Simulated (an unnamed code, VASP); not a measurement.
## MoSe2 in two plane-wave programs

One calculation is typed for both programs; each brings its own data sets. How far apart do they land? The cell is taken from a series of runs on this material, whose earlier steps may have relaxed, scaled, displaced or heated it; both programs get it as it stands.

Calculated with the unnamed code; plane waves, with VASP 6.6.1 beside it; LDA.

### 1. The structure

Symmetry: P6_3/mmc, No. 194, hexagonal system. The conventional cell has a = 3.248 Å, b = 3.248 Å, c = 12.742 Å, α = 90.00°, β = 90.00°, γ = 120.00°. Se has 3 Mo at 2.50 Å nearest. Nearest to Mo lie 6 Se at 2.50 Å. Farther neighbours and most contacts between anions are not listed.

Structure file:

```
Se Mo
1.0
     3.24816    0.00000    0.00000
    -1.62408    2.81299    0.00000
     0.00000    0.00000   12.74218
Se Mo
4 2
Cartesian
  0.0000 1.8753 7.8994
  1.6241 0.9377 1.5283
  0.0000 1.8753 11.2139
  1.6241 0.9377 4.8428
  0.0000 1.8753 3.1855
  1.6241 0.9377 9.5566
```

### 2. VASP: zone-centre phonons, LDA

Second derivatives magnify differences that forces hide, and they need a tight electronic threshold.

Lines of VASP's logs that name or quote its potential files are left out.

INCAR

```
SYSTEM = MoSe2
PREC = Accurate
ENCUT = 500
EDIFF = 1E-08
NELM = 120
ISMEAR = 0
SIGMA = 0.01
LREAL = .FALSE.
ALGO = Normal
GGA = PW92
NBANDS = 32
LASPH = .TRUE.
LORBIT = 11
LWAVE = .FALSE.
LCHARG = .FALSE.
ISIF = 2
IBRION = 8
LEPSILON = .TRUE.
GGA_COMPAT = .FALSE.
EFERMI = MIDGAP
KPAR = 2
```

POSCAR

```
MoSe2
1.0
    3.2481581261      0.0000000000      0.0000000000
   -1.6240790630      2.8129874527      0.0000000000
    0.0000000000      0.0000000000     12.7421834278
Se Mo
4 2
Direct
    0.3333333334      0.6666666668      0.6199373608
    0.6666666668      0.3333333334      0.1199373608
    0.3333333334      0.6666666668      0.8800626392
    0.6666666668      0.3333333334      0.3800626392
    0.3333333334      0.6666666668      0.2500000000
    0.6666666668      0.3333333334      0.7500000000
```

KPOINTS

```
Automatic mesh
0
Gamma
12 12 3
0 0 0
```

PAW data sets: Se and Mo_sv (LDA family, release 64).

Started as:

```bash
> mpirun -np 2 vasp_std
```

Numbers of over 12 decimals in the logs are rounded to 6 here.

Output:

```text
[banner, memory and clock lines left out]
running    2 mpi-ranks, on    1 nodes
 distrk:  each k-point on    1 cores,    2 groups
 distr:  one band on    1 cores,    1 groups

 POSCAR found type information on POSCAR SeMo
 POSCAR found :  2 types and       6 ions
|                                                                             |
|               ----> ADVICE to this user running VASP <----                  |
|                                                                             |
|     You enforced a specific xc type in the INCAR file but a different       |
|     [... a line on the potential file left out ...]
|     I HOPE YOU KNOW WHAT YOU ARE DOING!                                     |
|                                                                             |

 LDA part: xc-table for (Slater(with rela. corr.)+PW92), standard interpolation
 POSCAR, INCAR and KPOINTS ok, starting setup
 FFT: planning ... GRIDC
 FFT: planning ... GRID_SOFT
 FFT: planning ... GRID
 WAVECAR not read
 entering main loop
       N       E                     dE             d eps       ncg     rms          rms(c)
DAV:   1     0.454938294177E+03    0.45494E+03   -0.28279E+04  2744   0.148E+03
DAV:   2    -0.198180919604E+02   -0.47476E+03   -0.46317E+03  2928   0.389E+02
DAV:   3    -0.467167898854E+02   -0.26899E+02   -0.26593E+02  3112   0.781E+01
DAV:   4    -0.472391004286E+02   -0.52231E+00   -0.52035E+00  2920   0.107E+01
DAV:   5    -0.472487943864E+02   -0.96940E-02   -0.96911E-02  3048   0.135E+00    0.275E+01
DAV:   6    -0.459116521818E+02    0.13371E+01   -0.12307E+01  2792   0.204E+01    0.747E+00
DAV:   7    -0.455890172165E+02    0.32263E+00   -0.75372E+00  2712   0.141E+01    0.721E+00
DAV:   8    -0.452552262975E+02    0.33379E+00   -0.12188E+00  2920   0.632E+00    0.173E+00
DAV:   9    -0.452574836060E+02   -0.22573E-02   -0.11433E-01  3144   0.159E+00    0.833E-01
DAV:  10    -0.452527395478E+02    0.47441E-02   -0.23493E-02  3016   0.952E-01    0.981E-02
DAV:  11    -0.452528095042E+02   -0.69956E-04   -0.92764E-04  3088   0.164E-01    0.401E-02
DAV:  12    -0.452528018466E+02    0.76576E-05   -0.52616E-05  2968   0.386E-02    0.234E-02
DAV:  13    -0.452528001824E+02    0.16642E-05   -0.39409E-05  3152   0.342E-02    0.147E-02
DAV:  14    -0.452527994822E+02    0.70020E-06   -0.48364E-06  3096   0.136E-02    0.105E-03
DAV:  15    -0.452527995296E+02   -0.47417E-07   -0.23764E-07  2936   0.206E-03    0.164E-03
DAV:  16    -0.452527995117E+02    0.17941E-07   -0.91416E-08  2840   0.177E-03    0.188E-04
DAV:  17    -0.452527995123E+02   -0.59481E-09   -0.28011E-09  1864   0.336E-04
   1 F= -.45252800E+02 E0= -.45252800E+02  d E =0.000000E+00
 Linear response reoptimize wavefunctions to high precision
DAV:   1    -0.452527995123E+02    0.00000E+00   -0.16581E-10  1824   0.811E-05
 Linear response G [H, r] |phi>, progress :
  Direction:   1
       N       E                     dE             d eps       ncg     rms
RMM:   1    -0.283543979107E+03   -0.28354E+03   -0.20064E+02  4310   0.293E+02
RMM:   2    -0.258712250804E+03    0.24832E+02   -0.13153E+02  3760   0.492E+01
RMM:   3    -0.260313513934E+03   -0.16013E+01   -0.11535E+01  4429   0.121E+01
RMM:   4    -0.260481889056E+03   -0.16838E+00   -0.12312E+00  4674   0.297E+00
RMM:   5    -0.260491999785E+03   -0.10111E-01   -0.99255E-02  4837   0.915E-01
RMM:   6    -0.260493493226E+03   -0.14934E-02   -0.12580E-02  4977   0.310E-01
RMM:   7    -0.260493627254E+03   -0.13403E-03   -0.14050E-03  5062   0.648E-02
RMM:   8    -0.260493631527E+03   -0.42724E-05    0.68863E-04  5046   0.215E-02
RMM:   9    -0.260493633098E+03   -0.15714E-05   -0.10015E-03  5095   0.906E-03
RMM:  10    -0.260493636335E+03   -0.32365E-05   -0.18208E-04  4914   0.469E-03
RMM:  11    -0.260493635676E+03    0.65890E-06   -0.26024E-04  4913   0.314E-03
RMM:  12    -0.260493635928E+03   -0.25239E-06   -0.84036E-05  4751   0.256E-03
RMM:  13    -0.260493635784E+03    0.14384E-06   -0.13430E-04  4506   0.232E-03
RMM:  14    -0.260493635466E+03    0.31844E-06   -0.21511E-05  4191   0.222E-03
RMM:  15    -0.260493635489E+03   -0.23193E-07   -0.55421E-05  4054   0.218E-03
RMM:  16    -0.260493635246E+03    0.24271E-06   -0.29504E-05  4007   0.217E-03
 Linear response G [H, r] |phi>, progress :
  Direction:   2
       N       E                     dE             d eps       ncg     rms
RMM:   1    -0.290746136477E+03   -0.29075E+03   -0.32904E+02  4377   0.294E+02
RMM:   2    -0.272593336856E+03    0.18153E+02   -0.13319E+02  3879   0.487E+01
RMM:   3    -0.274464965440E+03   -0.18716E+01   -0.11116E+01  4412   0.119E+01
RMM:   4    -0.274679834953E+03   -0.21487E+00   -0.11373E+00  4737   0.295E+00
RMM:   5    -0.274689638373E+03   -0.98034E-02   -0.96342E-02  4841   0.912E-01
RMM:   6    -0.274691083799E+03   -0.14454E-02   -0.12279E-02  4973   0.309E-01
[...]
RMM:   2    -0.362946249701E+01   -0.24539E+00   -0.19021E-01  3776   0.130E+00    0.448E+00
RMM:   3    -0.251829025765E+01    0.11112E+01   -0.33032E+00  3949   0.519E+00    0.152E+00
RMM:   4    -0.258742243618E+01   -0.69132E-01   -0.52199E-01  4251   0.164E+00    0.907E-01
RMM:   5    -0.261887915613E+01   -0.31457E-01   -0.12148E-01  3776   0.113E+00    0.350E-01
RMM:   6    -0.262078077463E+01   -0.19016E-02   -0.22209E-02  3888   0.452E-01    0.126E-01
[...]
RMM:  10    -0.702918786929E-01   -0.12438E-06    0.14805E-07 28098   0.709E-05    0.202E-05
RMM:  11    -0.702919236713E-01   -0.44978E-07    0.63799E-08 28037   0.428E-05    0.618E-06
RMM:  12    -0.702919437302E-01   -0.20059E-07    0.60904E-08 27622   0.338E-05    0.165E-06
RMM:  13    -0.702919447002E-01   -0.97000E-09    0.44728E-08 24847   0.302E-05    0.916E-07
 first order change of Fermi-energy   0.91739E-05
 force on displaced ion       1 direction 1 :  -8.877  -0.000  -0.000
 Born effective charge ion    1 direction 1 :   0.944  -0.000  -0.000
 Linear response progress:
  Degree of freedom:   2/  4
       N       E                     dE             d eps       ncg     rms          rms(c)
RMM:   1    -0.135708202970E+00   -0.13571E+00   -0.16623E-02  8044   0.128E+00
RMM:   2    -0.122834843930E+00    0.12873E-01   -0.84201E-03  5011   0.358E-01    0.262E-01
RMM:   3    -0.122787138350E+00    0.47706E-04   -0.14978E-03  5335   0.117E-01    0.197E-01
RMM:   4    -0.122831355535E+00   -0.44217E-04   -0.37561E-04  5032   0.698E-02    0.389E-02
RMM:   5    -0.122826063154E+00    0.52924E-05   -0.96718E-05  4818   0.465E-02    0.118E-02
RMM:   6    -0.122826269032E+00   -0.20588E-06   -0.15882E-05  5551   0.126E-02    0.552E-03
RMM:   7    -0.122824480413E+00    0.17886E-05   -0.79641E-06  5496   0.631E-03    0.225E-03
RMM:   8    -0.122825447620E+00   -0.96721E-06   -0.24874E-06  5283   0.295E-03    0.831E-04
RMM:   9    -0.122825992145E+00   -0.54452E-06   -0.22074E-08  5720   0.103E-03    0.360E-04
RMM:  10    -0.122826303921E+00   -0.31178E-06   -0.34128E-08  5700   0.437E-04    0.170E-04
RMM:  11    -0.122826675347E+00   -0.37143E-06    0.41678E-08  5452   0.235E-04    0.390E-05
RMM:  12    -0.122826693675E+00   -0.18328E-07    0.10183E-07  5915   0.889E-05    0.165E-05
RMM:  13    -0.122826681093E+00    0.12582E-07    0.41765E-08  6393   0.434E-05    0.464E-06
RMM:  14    -0.122826677742E+00    0.33510E-08    0.75973E-08  6127   0.301E-05    0.239E-06
 first order change of Fermi-energy   0.60974E+00
 force on displaced ion       1 direction 3 :  -0.000   0.000 -15.883
 Born effective charge ion    1 direction 3 :   0.000   0.000   0.588
 Linear response progress:
  Degree of freedom:   3/  4
       N       E                     dE             d eps       ncg     rms          rms(c)
RMM:   1    -0.852183688093E+00   -0.85218E+00    0.50563E-02 10314   0.221E+01
RMM:   2    -0.673473369009E+00    0.17871E+00   -0.29068E-01 13240   0.318E+00    0.158E-01
RMM:   3    -0.678934627308E+00   -0.54613E-02   -0.23053E-02 17579   0.759E-01    0.855E-02
RMM:   4    -0.678291086276E+00    0.64354E-03   -0.88219E-04 20424   0.143E-01    0.404E-02
RMM:   5    -0.678088922256E+00    0.20216E-03   -0.21563E-04 20182   0.396E-02    0.559E-03
RMM:   6    -0.678137095710E+00   -0.48173E-04   -0.12752E-04 19776   0.146E-02    0.154E-03
RMM:   7    -0.678167291266E+00   -0.30196E-04   -0.90140E-05 19932   0.673E-03    0.704E-04
RMM:   8    -0.678175498441E+00   -0.82072E-05   -0.53332E-05 20675   0.312E-03    0.389E-04
RMM:   9    -0.678179233575E+00   -0.37351E-05   -0.34428E-05 19870   0.168E-03    0.907E-05
RMM:  10    -0.678178972603E+00    0.26097E-06   -0.21608E-05 22317   0.920E-04    0.743E-05
RMM:  11    -0.678179580775E+00   -0.60817E-06   -0.15235E-05 20757   0.547E-04    0.548E-05
RMM:  12    -0.678181175969E+00   -0.15952E-05   -0.85763E-06 18435   0.446E-04    0.321E-05
RMM:  13    -0.678180522242E+00    0.65373E-06   -0.52743E-06 18138   0.242E-04    0.707E-06
RMM:  14    -0.678180378004E+00    0.14424E-06   -0.34251E-06 20899   0.146E-04    0.103E-05
[...]
RMM:  24    -0.678180584352E+00    0.71349E-08   -0.17932E-07 14783   0.406E-05    0.234E-07
RMM:  25    -0.678180589797E+00   -0.54446E-08   -0.22309E-07 13780   0.402E-05    0.229E-07
RMM:  26    -0.678180580020E+00    0.97764E-08   -0.12413E-07 13502   0.400E-05    0.312E-07
RMM:  27    -0.678180585862E+00   -0.58422E-08   -0.17857E-07 13321   0.398E-05    0.323E-07
RMM:  28    -0.678180581261E+00    0.46013E-08   -0.13793E-07 13203   0.398E-05    0.370E-07
RMM:  29    -0.678180579872E+00    0.13895E-08   -0.12187E-07 13043   0.397E-05    0.375E-07
RMM:  30    -0.678180578579E+00    0.12923E-08   -0.11489E-07 12938   0.397E-05    0.398E-07
RMM:  31    -0.678180578498E+00    0.81679E-10   -0.10935E-07 12831   0.396E-05    0.394E-07
 first order change of Fermi-energy  -0.97912E-04
 force on displaced ion       5 direction 1 : -18.548   0.000  -0.000
 Born effective charge ion    5 direction 1 :  -1.888   0.000   0.000
 Linear response progress:
  Degree of freedom:   4/  4
       N       E                     dE             d eps       ncg     rms          rms(c)
RMM:   1    -0.102050776359E+01   -0.10205E+01    0.44004E-01  3601   0.224E+01
RMM:   2    -0.841096188435E+00    0.17941E+00   -0.30875E-01  4558   0.296E+00    0.158E-01
RMM:   3    -0.846403403641E+00   -0.53072E-02   -0.23411E-02  5524   0.703E-01    0.821E-02
RMM:   4    -0.845685420493E+00    0.71798E-03   -0.71199E-04  6131   0.134E-01    0.397E-02
RMM:   5    -0.845448058398E+00    0.23736E-03   -0.12210E-04  6589   0.365E-02    0.192E-02
RMM:   6    -0.845377530416E+00    0.70528E-04   -0.12273E-05  6452   0.136E-02    0.260E-03
RMM:   7    -0.845398549806E+00   -0.21019E-04   -0.49798E-06  6451   0.486E-03    0.131E-03
RMM:   8    -0.845412474779E+00   -0.13925E-04   -0.66117E-06  6344   0.268E-03    0.493E-04
RMM:   9    -0.845409877744E+00    0.25970E-05   -0.16103E-06  6198   0.111E-03    0.210E-04
RMM:  10    -0.845409196670E+00    0.68107E-06   -0.85026E-07  6673   0.557E-04    0.990E-05
RMM:  11    -0.845409413199E+00   -0.21653E-06    0.50911E-08  6764   0.290E-04    0.569E-05
RMM:  12    -0.845409803824E+00   -0.39062E-06   -0.28536E-07  6641   0.214E-04    0.216E-05
RMM:  13    -0.845409846341E+00   -0.42518E-07    0.38432E-08  7086   0.129E-04    0.905E-06
RMM:  14    -0.845409884604E+00   -0.38263E-07   -0.79495E-08  7308   0.952E-05    0.362E-06
RMM:  15    -0.845409913664E+00   -0.29060E-07   -0.24361E-08  7143   0.772E-05    0.211E-06
RMM:  16    -0.845409927889E+00   -0.14224E-07   -0.23192E-08  7146   0.672E-05    0.204E-06
RMM:  17    -0.845409929636E+00   -0.17473E-08   -0.22998E-08  5712   0.612E-05    0.236E-06
 first order change of Fermi-energy  -0.13067E-04
 force on displaced ion       5 direction 3 :   0.000  -0.000 -28.043
 Born effective charge ion    5 direction 3 :  -0.000   0.000  -1.176
 Born effective charges drift removed
 Linear response finished
```

(Part 1 of 3 ends here.)

[Lines on the potential files, build, host, timing and source positions are cut from VASP's logs without a mark.]

[Logs are printed without paths, hosts, clocks, repeated set-up lines and the standing remarks that a program may print on its own settings, such as how far it seeks lower states.]

[Hosts, paths, dates, database ids (printed as entryN), source tags and the programs' standing remarks are cut or masked in the printed files.]

[VASP runs that did not converge can be left out without a line of their own.]
